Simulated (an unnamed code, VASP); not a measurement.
# Cross-check of Li2O between VASP and the unnamed code

Aim: how closely do two programs agree when they are given the same cell, functional and k mesh? The cell is a member of a volume series, scaled by 1.015 from a relaxed one, so a pressure remains. Other levels of theory on this material are compared in a session of their own.

Method: plane waves, with VASP 6.6.1 beside it; single point at r2SCAN, in the unnamed code.

## Step 1: Starting point

It takes space group Fm-3m (No. 225, cubic). Conventional cell: a = 4.592 Å, b = 4.592 Å, c = 4.592 Å, α = 90.00°, β = 90.00°, γ = 90.00°. Nearest to O lie 8 Li at 1.99 Å. Li has 4 O at 1.99 Å nearest. Farther neighbours and most contacts between anions are not listed.

## Step 2: unnamed code: single point, r2SCAN, volume scaled by 1.015

The unnamed code runs on its default PAW (the set named soft_2) files.

With cell and atoms fixed, the geometry can't cause a difference; cores, projectors, grids and the points listed under the comparison can.

The input, input.yaml:

```yaml
crystal:
  lattice:
    - [0.0, 2.29595091, 2.29595091]
    - [2.29595091, 0.0, 2.29595091]
    - [2.29595091, 2.29595091, 0.0]
  atoms:
    - { symbol: O, position: [0.0, 0.0, 0.0] }
    - { symbol: Li, position: [0.75, 0.75, 0.75] }
    - { symbol: Li, position: [0.25, 0.25, 0.25] }
hamiltonian:
  xc: r2scan
  pseudopotentials: { kind: paw }
kpoints:
  mp_grid: { grid: [8, 8, 8] }
scf:
  occupations: { method: gaussian, width: 0.03 }
  n_extra_bands: 4
output:
  forces: true
  stress: true
  eigenvalues: true
```

Launch:

```console
dft run input.yaml --threads 2 --pin off --max-ram 4608MiB --backend cpu --events-out ev --progress --plain --runs-dir out
```

Numbers of over 12 decimals in the logs are rounded to 6 here.

The program printed:

```text
scf.n_extra_bands = 4 over 6 filled bands (N_el = 12.0): the run solves 10 bands
Engine: dft, aarch64-unknown-linux-gnu
Pseudopotentials: kind: paw
Pseudopotential: O, paw, valence charge 6, recommended cutoff 500 eV (meta_gga), O.paw
Pseudopotential: Li, paw, valence charge 3, recommended cutoff 500 eV (meta_gga), Li.paw
Functional definition: r2SCAN
  parameter k0 = 0.174
  parameter k1 = 0.065
  parameter a1 = 4.9479
  exchange = r2scan_x(k0 = k0, k1 = k1, a1 = a1)
  correlation = r2scan_c
Crystal: 3 atoms, lattice volume = 24.206 Å³
Basis set: ecut = 500 eV, 609 PW (Γ), exchange–correlation on 96×96×96 points (64 copies of the dense FFT grid, shifted against one another)
Bands: 10, of which v1, the nominal top of the filled ones, is band 6 counted from 1 (5 counted from 0)
Symmetry: 48 space group operations
Space group: Fm-3m (ITA 225), of the structure as read, at distance tolerance 2.9e-5 Å
k-points: 29 of 512
Non-local potential: O, projectors of the file, l = 0: 2, l = 1: 2, l = 2: 1
Non-local potential: Li, projectors of the file, l = 0: 3, l = 1: 2, l = 2: 1
PAW form: soft (Blöchl's): semilocal exchange-correlation on the pseudo side does not see the compensation charge
PAW frozen core: O, regenerated for the run's functional (the file was generated under x = pbe(κ = 0.804, μ = 0.219515), c = pbe(β = 0.066725))
PAW one-centre angular grid: O, 302 points (default); XC on 160 Gauss nodes
PAW one-centre angular grid: Li, 302 points (default); XC on 327 of its mesh's 2665 points in the sphere
Initial density: superposition of atomic densities (neutral atoms: chi_scale 0, normalization atom), corrected by the library's trained network
Initial wavefunctions: pseudopotential atomic-orbital guess
Functional: x = r2scan, c = r2scan; τ floored in thin density (d = 2e-4 eV/Å³)
SCF iter   1: F=—  HF=-982.103085 eV  |F-HF|=—  |Δ(HF+E_count)|=         —  Δρ=6.79e-3  dr2=1.24e-2  dr2_τ=6.15e-2  ethr=1.77e-3  ⟨swp⟩=5.8  Hψ=1686  notcnv=0
preconditioner: auto → none  [insulator: Δε(μ)=5.856 eV  Ē_g=17.463 eV  σ=0.030 eV  W_gap=1.00  n_scr=8 (ndim 8)  ℏωp=21.3 eV  f_vac=0.000  D(μ)=0.00/eV (n_scr^D=0)  ε∞_Penn≈2.5]
SCF iter   2: F=—  HF=-982.196196 eV  |F-HF|=—  |Δ(HF+E_count)|=   9.31e-2  Δρ=5.23e-3  dr2=2.28e-3  dr2_τ=7.07e-4  ethr=1.03e-4  ⟨swp⟩=3.0  Hψ=920  notcnv=0
SCF iter   3: F=—  HF=-982.195967 eV  |F-HF|=—  |Δ(HF+E_count)|=   2.30e-4  Δρ=1.74e-3  dr2=5.39e-4  dr2_τ=4.39e-5  ethr=1.90e-5  ⟨swp⟩=2.1  Hψ=476  notcnv=0
SCF iter   4: F=—  HF=-982.195909 eV  |F-HF|=—  |Δ(HF+E_count)|=   5.72e-5  Δρ=6.45e-4  dr2=5.06e-5  dr2_τ=4.85e-6  ethr=4.49e-6  ⟨swp⟩=1.0  Hψ=290  notcnv=0
SCF iter   5: F=—  HF=-982.195903 eV  |F-HF|=—  |Δ(HF+E_count)|=   6.01e-6  Δρ=1.47e-4  dr2=1.42e-6  dr2_τ=3.38e-7  ethr=4.21e-7  ⟨swp⟩=1.0  Hψ=290  notcnv=0
SCF iter   6: F=-982.195904 eV  HF=-982.195904 eV  |F-HF|=3.62e-8  |Δ(HF+E_count)|=   1.86e-7  Δρ=2.75e-5  dr2=5.81e-8  dr2_τ=9.49e-9  ethr=8.33e-10  ⟨swp⟩=2.0  Hψ=1040  notcnv=0
SCF 1 converged in 6 iterations: F = -982.195904 eV  dr2 = 5.81e-8
  greatest PAW one-centre occupation: 0.999 electrons in one spin orbital (limit 2), on the Li atom at site 2 (counted from 0), in its partial waves of l = 0
SCF converged after 6 iterations
Free energy (F): -982.195904 eV
Harris-Foulkes:  -982.195904 eV  (|F-HF|=3.62e-8)
Internal energy: -982.195904 eV  (E = F + TS)
E sigma→0 (E₀):  -982.195904 eV
Fermi energy:    5.518455 eV
--- Per-component energies (eV) ---
  E_band       = -183.829533
  E_kinetic    = 224.270051
  E_local      = -565.254435  (includes V_loc(G=0)·N_el)
  E_nonlocal   = -18.781548
  E_hartree    = 187.583850
  E_xc         = -96.761416
  E_vxc        = -139.376122  (∫ρ·V_xc dr)
  E_paw        = -203.739616  (= ΣΔE_a)
  E_vpaw       = -68.909846  (= ΣTr[D̂ρ^β])
  E_aug_tail   = 0.000814  (compensation charges beyond the density's cutoff)
  E_vtau       = 9.051489  (kinetic-family band-sum trace: ∫τ·v_τ [+ j·A + Jᵃ·Aᵃ] dr)
  E_ewald      = -509.481661
  E_core_change = -0.031941  (= ΣΔE_core)
  E_smearing   = -0.000000  (= −TS)
  E_closure    = 0.000000  (closes the sum)
  Σ components = -982.195904   (vs F -982.195904, Δ=0.00e0)
--- Forces (eV/Å), atoms counted from 1 ---
  atom   1  O     -0.00000000     0.00000000     0.00000000
  atom   2  Li    -0.00000000    -0.00000000    -0.00000000
  atom   3  Li    -0.00000000    -0.00000000     0.00000000
  max |Σ_I F_I| component: 5.55e-17 eV/Å
--- Stress (GPa, compression-positive) ---
       -1.059230       0.000000      -0.000000
        0.000000      -1.059230       0.000000
       -0.000000       0.000000      -1.059230
  P = ⅓ Tr σ = -1.0592 GPa (-10.592 kbar)
--- Band table (eV; the first three rows and the last of 29) ---
  k-point 0: bands = ["-41.4801", "-41.1434", "-13.7836", "2.6484", "2.6484", "2.6484", "8.7529", "15.8124", "15.8124", "15.8124"]
  k-point 1: bands = ["-41.4650", "-41.1542", "-13.7539", "2.1405", "2.5762", "2.5762", "9.1776", "15.8259", "16.0328", "16.0328"]
  k-point 2: bands = ["-41.4232", "-41.1858", "-13.6786", "1.0905", "2.4115", "2.4115", "10.2134", "15.5703", "16.2573", "16.2573"]
  k-point 28: bands = ["-41.2918", "-41.2918", "-13.5046", "0.8350", "1.1339", "1.1339", "10.6204", "14.1818", "18.1100", "18.1100"]
```

Run time: 0.88 s. Hardware: 2 threads of Arm Neoverse V1, shared host; peak memory 0.32 GiB.

In the SCF lines HF is the Harris–Foulkes energy and dr2 the Hartree energy of the density residual, in eV; the loop may stop once dr2 is under the threshold and the program's other checks hold. Hψ counts applications of the Hamiltonian.

The run ends at a pressure of -1.06 GPa.

## Step 3: VASP: single point, r2SCAN, volume scaled by 1.015

The same cell, functional, mesh and smearing now go to VASP, with its own data sets and cutoff.

Lines of VASP's logs that name or quote its potential files are left out.

The input asks for a relaxation, which ended at its first step since no free force or stress exceeded the threshold; so it serves as a single point.

The input, INCAR:

```
SYSTEM = Li2O
PREC = Accurate
ENCUT = 700
EDIFF = 1E-06
NELM = 100
ISMEAR = 0
SIGMA = 0.03
LREAL = .FALSE.
ALGO = Normal
METAGGA = R2SCAN
LASPH = .TRUE.
NBANDS = 12
LORBIT = 11
LWAVE = .FALSE.
LCHARG = .FALSE.
KPAR = 4
IBRION = 2
NSW = 30
ISIF = 4
EDIFFG = -0.01
```

The input, POSCAR:

```
Li2O
1.0
    0.0000000000      2.2959509139      2.2959509139
    2.2959509139      0.0000000000      2.2959509139
    2.2959509139      2.2959509139      0.0000000000
O Li
1 2
Direct
    0.0000000000      0.0000000000      0.0000000000
    0.7500000000      0.7500000000      0.7500000000
    0.2500000000      0.2500000000      0.2500000000
```

The input, KPOINTS:

```
Automatic mesh
0
Gamma
8 8 8
0 0 0
```

PAW data sets: O and Li_sv (PBE family, release 64).

Launch:

```console
mpirun -np 4 vasp_std
```

The program printed:

```text
[banner, memory and clock lines left out]
running    4 mpi-ranks, on    1 nodes
 distrk:  each k-point on    1 cores,    4 groups
 distr:  one band on    1 cores,    1 groups

 POSCAR found type information on POSCAR O Li
 POSCAR found :  2 types and       3 ions
|                                                                             |
|               ----> ADVICE to this user running VASP <----                  |
|                                                                             |
|     You enforced a specific xc type in the INCAR file but a different       |
|     [... a line on the potential file left out ...]
|     I HOPE YOU KNOW WHAT YOU ARE DOING!                                     |
|                                                                             |

 LDA part: xc-table for (None), standard interpolation
 POSCAR, INCAR and KPOINTS ok, starting setup
 FFT: planning ... GRIDC
 FFT: planning ... GRID_SOFT
 FFT: planning ... GRID
 WAVECAR not read
 entering main loop
       N       E                     dE             d eps       ncg     rms          rms(c)
DAV:   1     0.501966377482E+02    0.50197E+02   -0.71925E+03   696   0.137E+03
DAV:   2    -0.150846757654E+02   -0.65281E+02   -0.63288E+02   844   0.272E+02
DAV:   3    -0.214004562066E+02   -0.63158E+01   -0.62560E+01  1276   0.624E+01
DAV:   4    -0.214551300468E+02   -0.54674E-01   -0.54657E-01   848   0.776E+00
DAV:   5    -0.214555107210E+02   -0.38067E-03   -0.38063E-03   964   0.541E-01    0.674E+00
DAV:   6    -0.167200952976E+02    0.47354E+01   -0.48150E+00   760   0.136E+01    0.206E+00
DAV:   7    -0.168093106028E+02   -0.89215E-01   -0.21642E-01   768   0.375E+00    0.158E+00
DAV:   8    -0.168511429766E+02   -0.41832E-01   -0.18816E-01   776   0.383E+00    0.789E-01
DAV:   9    -0.168507668039E+02    0.37617E-03   -0.17664E-01   744   0.279E+00    0.738E-01
DAV:  10    -0.168402167448E+02    0.10550E-01   -0.32658E-02   740   0.114E+00    0.177E-01
DAV:  11    -0.168398865457E+02    0.33020E-03   -0.20196E-03   776   0.430E-01    0.281E-02
DAV:  12    -0.168399267722E+02   -0.40227E-04   -0.47736E-05  1008   0.589E-02    0.158E-02
DAV:  13    -0.168400215088E+02   -0.94737E-04   -0.88920E-06   964   0.279E-02    0.378E-03
DAV:  14    -0.168400417068E+02   -0.20198E-04   -0.72276E-07   788   0.665E-03    0.185E-03
DAV:  15    -0.168400341178E+02    0.75890E-05   -0.17299E-07   396   0.318E-03    0.441E-04
DAV:  16    -0.168400312102E+02    0.29075E-05   -0.39965E-08   380   0.119E-03    0.152E-04
DAV:  17    -0.168400319732E+02   -0.76298E-06   -0.73674E-09   384   0.788E-04
   1 F= -.16840032E+02 E0= -.16840032E+02  d E =-.168400E+02
 curvature:   0.00 expect dE= 0.000E+00 dE for cont linesearch  0.000E+00
 trial: gam= 0.00000 g(F)=  0.141E-47 g(S)=  0.356E-33 ort = 0.000E+00 (trialstep = 0.100E+01)
 search vector abs. value=  0.100E-09
 reached required accuracy - stopping structural energy minimisation
```

From OUTCAR (step 3):

```text
ion  position               nearest neighbor table
   1  0.000  0.000  0.000-   2 1.99   2 1.99   2 1.99   3 1.99   3 1.99   3 1.99   3 1.99   2 1.99

  LATTYP: Found a face centered cubic cell.
 ALAT       =     4.5919018278

 Subroutine GETGRP returns: Found 48 space group operations
 (whereof 48 operations were pure point group operations)

The static configuration has the point symmetry O_h .

 Found     29 irreducible k-points:

   k-points           NKPTS =     29   k-points in BZ     NKDIM =     29   number of bands    NBANDS=     12

   dimension x,y,z NGX =    28 NGY =   28 NGZ =   28
   dimension x,y,z NGXF=    56 NGYF=   56 NGZF=   56

   ENCUT  =  700.0 eV  51.45 Ry    7.17 a.u.   7.00  7.00  7.00*2*pi/ulx,y,z

   NELECT =      12.0000    total number of electrons

 k-points in reciprocal lattice and weights: Automatic mesh
   0.00000000  0.00000000  0.00000000       0.002
   0.12500000  0.00000000  0.00000000       0.016
   0.25000000  0.00000000  0.00000000       0.016
   0.37500000  0.00000000  0.00000000       0.016
   0.50000000  0.00000000  0.00000000       0.008
   0.12500000  0.12500000  0.00000000       0.012
   0.25000000  0.12500000  0.00000000       0.047
   0.37500000  0.12500000  0.00000000       0.047
   0.50000000  0.12500000  0.00000000       0.047
[...]
-0.37500000  0.50000000  0.12500000       0.023
  -0.25000000  0.50000000  0.25000000       0.012

 average (electrostatic) potential at core
       1 -74.6073       2 -64.8204       3 -64.8204

 E-fermi :   1.3086

 k-point     1 :       0.0000    0.0000    0.0000
  band No.  band energies     occupation
    ...
      2     -42.8952      2.00000
      3     -15.3710      2.00000
      4       1.0292      2.00000
      5       1.0292      2.00000
      6       1.0292      2.00000
      7       7.2727      0.00000
      8      14.2349      0.00000
      9      14.2350      0.00000
     10      14.2350      0.00000
     11      21.4293      0.00000
    ...

 k-point     2 :       0.1250    0.0000    0.0000
  band No.  band energies     occupation
    ...
      2     -42.9062      2.00000
      3     -15.3438      2.00000
      4       0.5309      2.00000
      5       0.9563      2.00000
      6       0.9563      2.00000
      7       7.6776      0.00000
      8      14.2582      0.00000
      9      14.4559      0.00000
     10      14.4559      0.00000
     11      19.9287      0.00000
    ...

 k-point     3 :       0.2500    0.0000    0.0000
  band No.  band energies     occupation
    ...
      2     -42.9378      2.00000
      3     -15.2745      2.00000
      4      -0.5057      2.00000
      5       0.7905      2.00000
      6       0.7905      2.00000
      7       8.6823      0.00000
      8      14.0233      0.00000
      9      14.6691      0.00000
     10      14.6692      0.00000
     11      19.1340      0.00000
    ...

  Total       -0.2177341     -0.2177341     -0.2177341     -0.0000000      0.0000000     -0.0000000
  in kB      -14.4118305    -14.4118305    -14.4118305     -0.0000000      0.0000000     -0.0000000
  external PRESSURE =     -14.4118305 kB  Pullay stress =       0.0000000 kB

  energy-cutoff  :      700.00
  volume of cell :       24.21
      direct lattice vectors                 reciprocal lattice vectors
     0.000000000  2.295950914  2.295950914    -0.217774691  0.217774691  0.217774691
     2.295950914  0.000000000  2.295950914     0.217774691 -0.217774691  0.217774691
     2.295950914  2.295950914  0.000000000     0.217774691  0.217774691 -0.217774691

 POSITION                                       TOTAL-FORCE (eV/Angst)
 -----------------------------------------------------------------------------------
      0.00000      0.00000      0.00000        -0.000000      0.000000     -0.000000
      3.44393      3.44393      3.44393         0.000000      0.000000      0.000000
      1.14798      1.14798      1.14798        -0.000000     -0.000000     -0.000000
 -----------------------------------------------------------------------------------
    total drift:                                0.000000      0.000000      0.000000

  FREE ENERGIE OF THE ION-ELECTRON SYSTEM (eV)
  ---------------------------------------------------
  free  energy   TOTEN  =       -16.8400319732 eV

  energy  without entropy=      -16.8400319732  energy(sigma->0) =      -16.84003197

 reached required accuracy - stopping structural energy minimisation

 total charge
# of ion       s       p       d       tot
------------------------------------------
    1        1.534   3.536   0.000   5.069
    2        2.033   0.034   0.000   2.067
    3        2.033   0.034   0.000   2.067
--------------------------------------------------
tot          5.600   3.603   0.000   9.203

[... 3 further parts left out ...]
```

## Step 4: Side by side

Known differences besides the potentials themselves: VASP keeps PBE cores, the unnamed code makes them for the functional; the cutoff is 500 eV in the unnamed code and 700 eV in VASP. Total energies have different zeros and are not compared.

Both answers:

```csv
quantity,unnamed code,VASP,difference
pressure (GPa),-1.06,-1.44,+0.38
gap on the k mesh (eV),5.740,5.704,+0.036
```

A gap on the mesh is an upper bound, since the band edges may lie between its points.

## Step 5: Outcome

| Quantity | Value |
| --- | --- |
| difference in gap on the k mesh (single point, r2SCAN, volume scaled by 1.015) | 0.036 eV |

The difference in gap on the k mesh is 0.036 eV (single point, r2SCAN, volume scaled by 1.015), within the 0.08 eV picked in this series as the mark of a large difference. 7 further runs of this series are not shown here. How closely two codes agree says nothing of how well the functional describes the real material.

[Lines on the potential files, build, host, timing and source positions are cut from VASP's logs without a mark.]

[Logs are printed without paths, hosts, clocks, repeated set-up lines and the standing remarks that a program may print on its own settings, such as how far it seeks lower states.]

[Hosts, paths, dates, database ids (printed as entryN), source tags and the programs' standing remarks are cut or masked in the printed files.]
